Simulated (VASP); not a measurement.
# Li2S (P1) in VASP: notebook, part 2 of 2

VASP 6.6.1. The steps go on from the part before.

## 3. Single point, PBE

INCAR

```
SYSTEM = Li2S
ALGO = Normal ; EDIFF = 1E-6
ENCUT = 520 ; GGA = PE
ISIF = 2 ; ISMEAR = -1
LASPH = .True. ; LCHARG = .True.
LELF = .True. ; LREAL = Auto
LVHAR = .True. ; LWAVE = .False.
NBANDS = 51 ; NELM = 60
PREC = Accurate ; SIGMA = 0.1551
```

KPOINTS

```
Automatic mesh
0
Gamma
  2 2 2
  0.5 0.5 0.5
```

POSCAR

```
Li2S
1.0
    5.8199499904     -2.9099749952      2.9099749952
    2.9099749952     -5.8199499904     -2.9099749952
    5.8199499904      2.9099749952     -2.9099749952
Li S
12 6
Direct
    0.5053595257      0.3239681904      0.6473362325
    0.7972780994      0.3733813298      0.1834201328
    0.0243004093      0.9880089479      0.6627889426
    0.6147169946      0.0415784787      0.1083736975
    0.7281321157      0.7244663626      0.6458448107
    0.2731008003      0.6740872355      0.1615524191
    0.0723048023      0.6197048668      0.8685959516
    0.5330215904      0.7276275581      0.3712006123
    0.6989127066      0.3416156502      0.8832926414
    0.1931740253      0.3718308010      0.4002310164
    0.3437493455      0.0044058798      0.8387931182
    0.8758747083      0.0214620401      0.3504121175
    0.2105808473      0.6465265176      0.5150119855
    0.6342138116      0.6539280703     -0.0209163309
    0.8754767094      0.3243163034      0.5168484274
    0.3382480096      0.3371949936      0.0101781802
    0.5043675355      0.0290688638      0.4671350277
    0.0107287004     -0.0369559877     -0.0146323422
```

Potentials or basis: VASP PAW PBE potentials, release 64 (Li_sv, S).

Launch:

```
$ cat potpaw_PBE.64/Li_sv/POTCAR potpaw_PBE.64/S/POTCAR > POTCAR
$ mpirun -np 1 vasp_std > vasp.out
```

OUTCAR:

```text
SYSTEM = Li2S
   EDIFF = 1E-6
   ENCUT = 520
   GGA = PE
   ISIF = 2
   ISMEAR = -1
   LASPH = .True.
   LREAL = Auto
   NELM = 60
   PREC = Accurate

 ion  position               nearest neighbor table
   1  0.505  0.324  0.647-  16 2.46  15 2.49  13 2.52   9 2.56  17 2.64
   2  0.797  0.373  0.183-  14 2.30  12 2.46   8 2.53   9 2.54  15 2.55
   3  0.024  0.988  0.663-  18 2.25  15 2.31  13 2.34
   4  0.615  0.042  0.108-  16 2.26  17 2.41  18 2.45
   5  0.728  0.724  0.646-  14 2.29  17 2.42  11 2.51
   6  0.273  0.674  0.162-  13 2.40  14 2.41  18 2.48  16 2.56
   7  0.072  0.620  0.869-  16 2.33  13 2.39  18 2.50
   8  0.533  0.728  0.371-  17 2.25  13 2.50   2 2.53
   9  0.699  0.342  0.883-  14 2.21  16 2.44  15 2.49   2 2.54   1 2.56  18 2.68
  10  0.193  0.372  0.400-  15 2.31  13 2.32  17 2.45  16 2.63
  11  0.344  0.004  0.839-  18 2.40   5 2.51  17 2.53  14 2.63
  12  0.876  0.021  0.350-   2 2.46  17 2.47  18 2.48  15 2.63
  13  0.211  0.647  0.515-  10 2.32   3 2.34   7 2.39   6 2.40   8 2.50   1 2.52
  14  0.634  0.654  0.979-   9 2.21   5 2.29   2 2.30   6 2.41  11 2.63
  15  0.875  0.324  0.517-   3 2.31  10 2.31   9 2.49   1 2.49   2 2.55  12 2.63
  16  0.338  0.337  0.010-   4 2.26   7 2.33   9 2.44   1 2.46   6 2.56  10 2.63
  17  0.504  0.029  0.467-   8 2.25   4 2.41   5 2.42  10 2.45  12 2.47  11 2.53   1 2.64
  18  0.011  0.963  0.985-   3 2.25  11 2.40   4 2.45  12 2.48   6 2.48   7 2.50   9 2.68

  LATTYP: Found a base centered monoclinic cell.
 ALAT       =     7.1279539025
 B/A-ratio  =     1.7320508076
 C/A-ratio  =     1.0000000000
 COS(beta)  =    -0.3333333333

  Lattice vectors:

 A1 = (  -2.9099749952,  -2.9099749952,  -5.8199499904)
 A2 = (  -2.9099749952,   5.8199499904,   2.9099749952)
 A3 = (   5.8199499904,   2.9099749952,  -2.9099749952)

Analysis of symmetry for initial positions (statically):
=====================================================================
 Subroutine PRICEL returns:
 Original cell was already a primitive cell.

 Routine SETGRP: Setting up the symmetry group for a
 base centered monoclinic supercell.

 Subroutine GETGRP returns: Found  1 space group operations
 (whereof  1 operations were pure point group operations)
 out of a pool of  4 trial point group operations.

The static configuration has the point symmetry C_1 .

Analysis of symmetry for dynamics (positions and initial velocities):
=====================================================================
 Subroutine PRICEL returns:
 Original cell was already a primitive cell.

 Routine SETGRP: Setting up the symmetry group for a
 base centered monoclinic supercell.

 Subroutine GETGRP returns: Found  1 space group operations
 (whereof  1 operations were pure point group operations)
 out of a pool of  4 trial point group operations.

The dynamic configuration has the point symmetry C_1 .

 Subroutine INISYM returns: Found  1 space group operations
 (whereof  1 operations are pure point group operations),
 and found     1 'primitive' translations

----------------------------------------------------------------------------------------

                                     Primitive cell

  volume of cell :     295.6984

  direct lattice vectors                    reciprocal lattice vectors
     5.819949990 -2.909974995  2.909974995     0.085911391 -0.028637130  0.143185652
     2.909974995 -5.819949990 -2.909974995     0.000000000 -0.114548522 -0.114548522
[... 83 lines left out ...]
   number of dos      NEDOS =    301   number of ions     NIONS =     18
   total plane-waves  NPLWV = 157464
   dimension x,y,z NGX =    54 NGY =   54 NGZ =   54
   dimension x,y,z NGXF=   108 NGYF=  108 NGZF=  108
   ions per type =              12   6
   NGX,Y,Z   is equivalent  to a cutoff of  12.59, 12.59, 12.59 a.u.
   NGXF,Y,Z  is equivalent  to a cutoff of  25.19, 25.19, 25.19 a.u.
 SYSTEM =  Li2S
   PREC   = accura    normal or accurate (medium, high low for compatibility)
   ISTART =      0    job   : 0-new  1-cont  2-samecut
   ICHARG =      2    charge: 1-file 2-atom 10-const
   ISPIN  =      1    spin polarized calculation?
   LNONCOLLINEAR =      F non collinear calculations
   LSORBIT =      F    spin-orbit coupling
   LASPH  =      T    aspherical Exc in radial PAW
   ENCUT  =  520.0 eV  38.22 Ry    6.18 a.u.  13.25 13.25 13.25*2*pi/ulx,y,z
   NELM   =     60;   NELMIN=  2; NELMDL= -5     # of ELM steps
   EDIFF  = 0.1E-05   stopping-criterion for ELM
   LREAL  =      T    real-space projection
   EDIFFG = 0.1E-04   stopping-criterion for IOM
   NSW    =      0    number of steps for IOM
   IBRION =     -1    ionic relax: 0-MD 1-quasi-New 2-CG
   NFREE  =      0    steps in history (QN), initial steepest desc. (CG)
   ISIF   =      2    stress and relaxation
   ISYM   =      2    0-nonsym 1-usesym 2-fastsym
   POTIM  = 0.5000    time-step for ionic-motion
   TEBEG  =    0.0;   TEEND  =   0.0 temperature during run
   PSTRESS=    0.0 pullay stress
   NELECT =      72.0000    total number of electrons
   NUPDOWN=      -1.0000    fix difference up-down
   EMIN   =  10.00;   EMAX   =-10.00  energy-range for DOS
   EFERMI =   0.00;   METHOD = LEGACY
   ISMEAR =    -1;   SIGMA  =   0.16  broadening in eV -4-tet -1-fermi 0-gaus
   EFERMI_NEDOS =   21; number of points for ismear=-14 and -15
   IALGO  =     38    algorithm
   IMIX   =      4    mixing-type and parameters
     AMIX     =   0.40;   BMIX     =  1.00
     AMIX_MAG =   1.60;   BMIX_MAG =  1.00
  volume/ion in A,a.u.               =      16.43       110.86
  Fermi-wavevector in a.u.,A,eV,Ry     =   1.022279  1.931827 14.218820  1.045054
  Thomas-Fermi vector in A             =   2.155949
   LORBIT       =      0    0 simple, 1 ext, 2 COOP (PROOUT), +10 PAW based schemes
   GGA     = PE    functional components
   LHFCALC =     F    Hartree Fock is set to
   AEXX    =    0.0000 exact exchange contribution
   IVDW    =     0    specifies the selected vdW correction
   LEPSILON=     F    determine dielectric tensor
   LRPA    =     F    only Hartree local field effects (RPA)
 non-spin polarized calculation
  energy-cutoff  :      520.00
  volume of cell :      295.70
 maximum number of plane-waves:      7957
 NGX is ok and might be reduce to    54
   NGX = 27   NGY = 27   NGZ = 27

 number of electron      71.9999999 magnetization

 Free energy of the ion-electron system (eV)
  ---------------------------------------------------
  ext. energy  EPLUGINS =         0.00000000
  ---------------------------------------------------
  free energy    TOTEN  =       -69.48239832 eV

  energy without entropy =      -69.48234732  energy(sigma->0) =      -69.48237282

 E-fermi :   3.0074     XC(G=0):  -8.2454

 val. band max:        1.1794104217   @ k =  -0.2500  -0.0000  -0.2500
 cond. band min:       4.6588479919   @ k =   0.2500  -0.2500   0.2500
 fundamental gap:      3.4794375702
 Fermi energy:         3.0073812219

 k-point     1 :       0.2500    0.2500    0.2500
  band No.  band energies     occupation
      1     -44.1052      2.00000
      2     -43.7640      2.00000
      3     -43.5405      2.00000
      4     -43.5180      2.00000
      5     -43.4489      2.00000
      6     -43.1836      2.00000
[... 397 lines left out ...]
     47       7.9108      0.00000
     48       8.0678      0.00000
 [bands above 48 left out]

------------------------ aborting loop because EDIFF is reached ----------------------------------------

  FORCE on cell =-STRESS in cart. coord.  units (eV):
  Direction    XX          YY          ZZ          XY          YZ          ZX
  --------------------------------------------------------------------------------------
  -------------------------------------------------------------------------------------
  Total       -0.7530778      1.0239529      0.1268908     -0.2417664      1.0523281     -0.0803374
  in kB       -4.0803877      5.5480649      0.6875301     -1.3099583      5.7018096     -0.4352908
  external PRESSURE =       0.7184024 kB  Pullay stress =       0.0000000 kB

 VOLUME and BASIS-vectors are now :
 -----------------------------------------------------------------------------
  energy-cutoff  :      520.00
  volume of cell :      295.70
      direct lattice vectors                 reciprocal lattice vectors
     5.819949990 -2.909974995  2.909974995     0.085911391 -0.028637130  0.143185652
     2.909974995 -5.819949990 -2.909974995     0.000000000 -0.114548522 -0.114548522
     5.819949990  2.909974995 -2.909974995     0.085911391  0.085911391 -0.085911391

 POSITION                                       TOTAL-FORCE (eV/Angst)
 -----------------------------------------------------------------------------------
      7.65137     -1.47233     -1.35589        -0.397045     -0.096844     -0.118104
      6.79415     -3.95937      0.69978         0.469753     -0.132508      0.553995
      6.87391     -3.89218     -4.73307         0.156766     -0.295825      0.443214
      4.32934     -1.71543      1.35245        -0.041904      0.453482      0.287151
     10.10466     -4.45581     -1.86873         0.029278     -0.015005      0.818395
      4.49124     -4.24776     -1.63697        -0.336723     -0.153806      0.411556
[... 10 lines left out ...]
      5.73869     -0.27753      0.02376         1.109197      0.108624     -0.013887
      8.59966     -2.76869     -5.63861         0.409274      0.028244     -1.151245
 -----------------------------------------------------------------------------------
    total drift:                                0.004558     -0.000772      0.010888

  FREE ENERGIE OF THE ION-ELECTRON SYSTEM (eV)
  ---------------------------------------------------
  free  energy   TOTEN  =       -69.4823983151 eV

  energy  without entropy=      -69.4823473221  energy(sigma->0) =      -69.48237282
```

It took 2.5 min on 1 thread of Intel Xeon Platinum 8559C (Emerald Rapids), shared host; peak memory 0.39 GiB.

What came out:

- Free energy: -69.4824 eV
- Largest force: 1.593 eV/Å
- Band gap on the k mesh: 3.48 eV, indirect (least direct gap 3.54 eV)

Forces on the atoms (eV/Å):
```
Li  -0.397 -0.097 -0.118
Li   0.470 -0.133  0.554
Li   0.157 -0.296  0.443
Li  -0.042  0.453  0.287
Li   0.029 -0.015  0.818
Li  -0.337 -0.154  0.412
Li   0.013  0.197 -0.272
Li  -0.406  0.310 -0.068
Li  -0.341  0.011  0.352
Li  -0.179  0.221  0.520
Li   0.268 -0.006 -0.453
Li   0.079  0.391  0.234
S   -0.374 -0.417 -0.351
S    1.245 -0.627 -0.772
S   -1.394  0.048 -0.593
S   -0.308 -0.024  0.170
S    1.109  0.109 -0.014
S    0.409  0.028 -1.151
```

Levels at points of the mesh, in eV from the valence-band top:
```tsv
k point	band 34	band 35	band 36	band 37	band 38	band 39
(0.25, 0.25, 0.25)	-0.48	-0.20	-0.10	3.84	4.18	4.55
```

Caveat: the cutoff is under 1.25 times the usual one of these potentials, so pressure, stress and relaxed cells hold a basis-set (Pulay) error; forces of over 1 eV/Å show positions far from the minimum, so gaps and moduli don't describe the material at rest. A k mesh can miss the band edges.
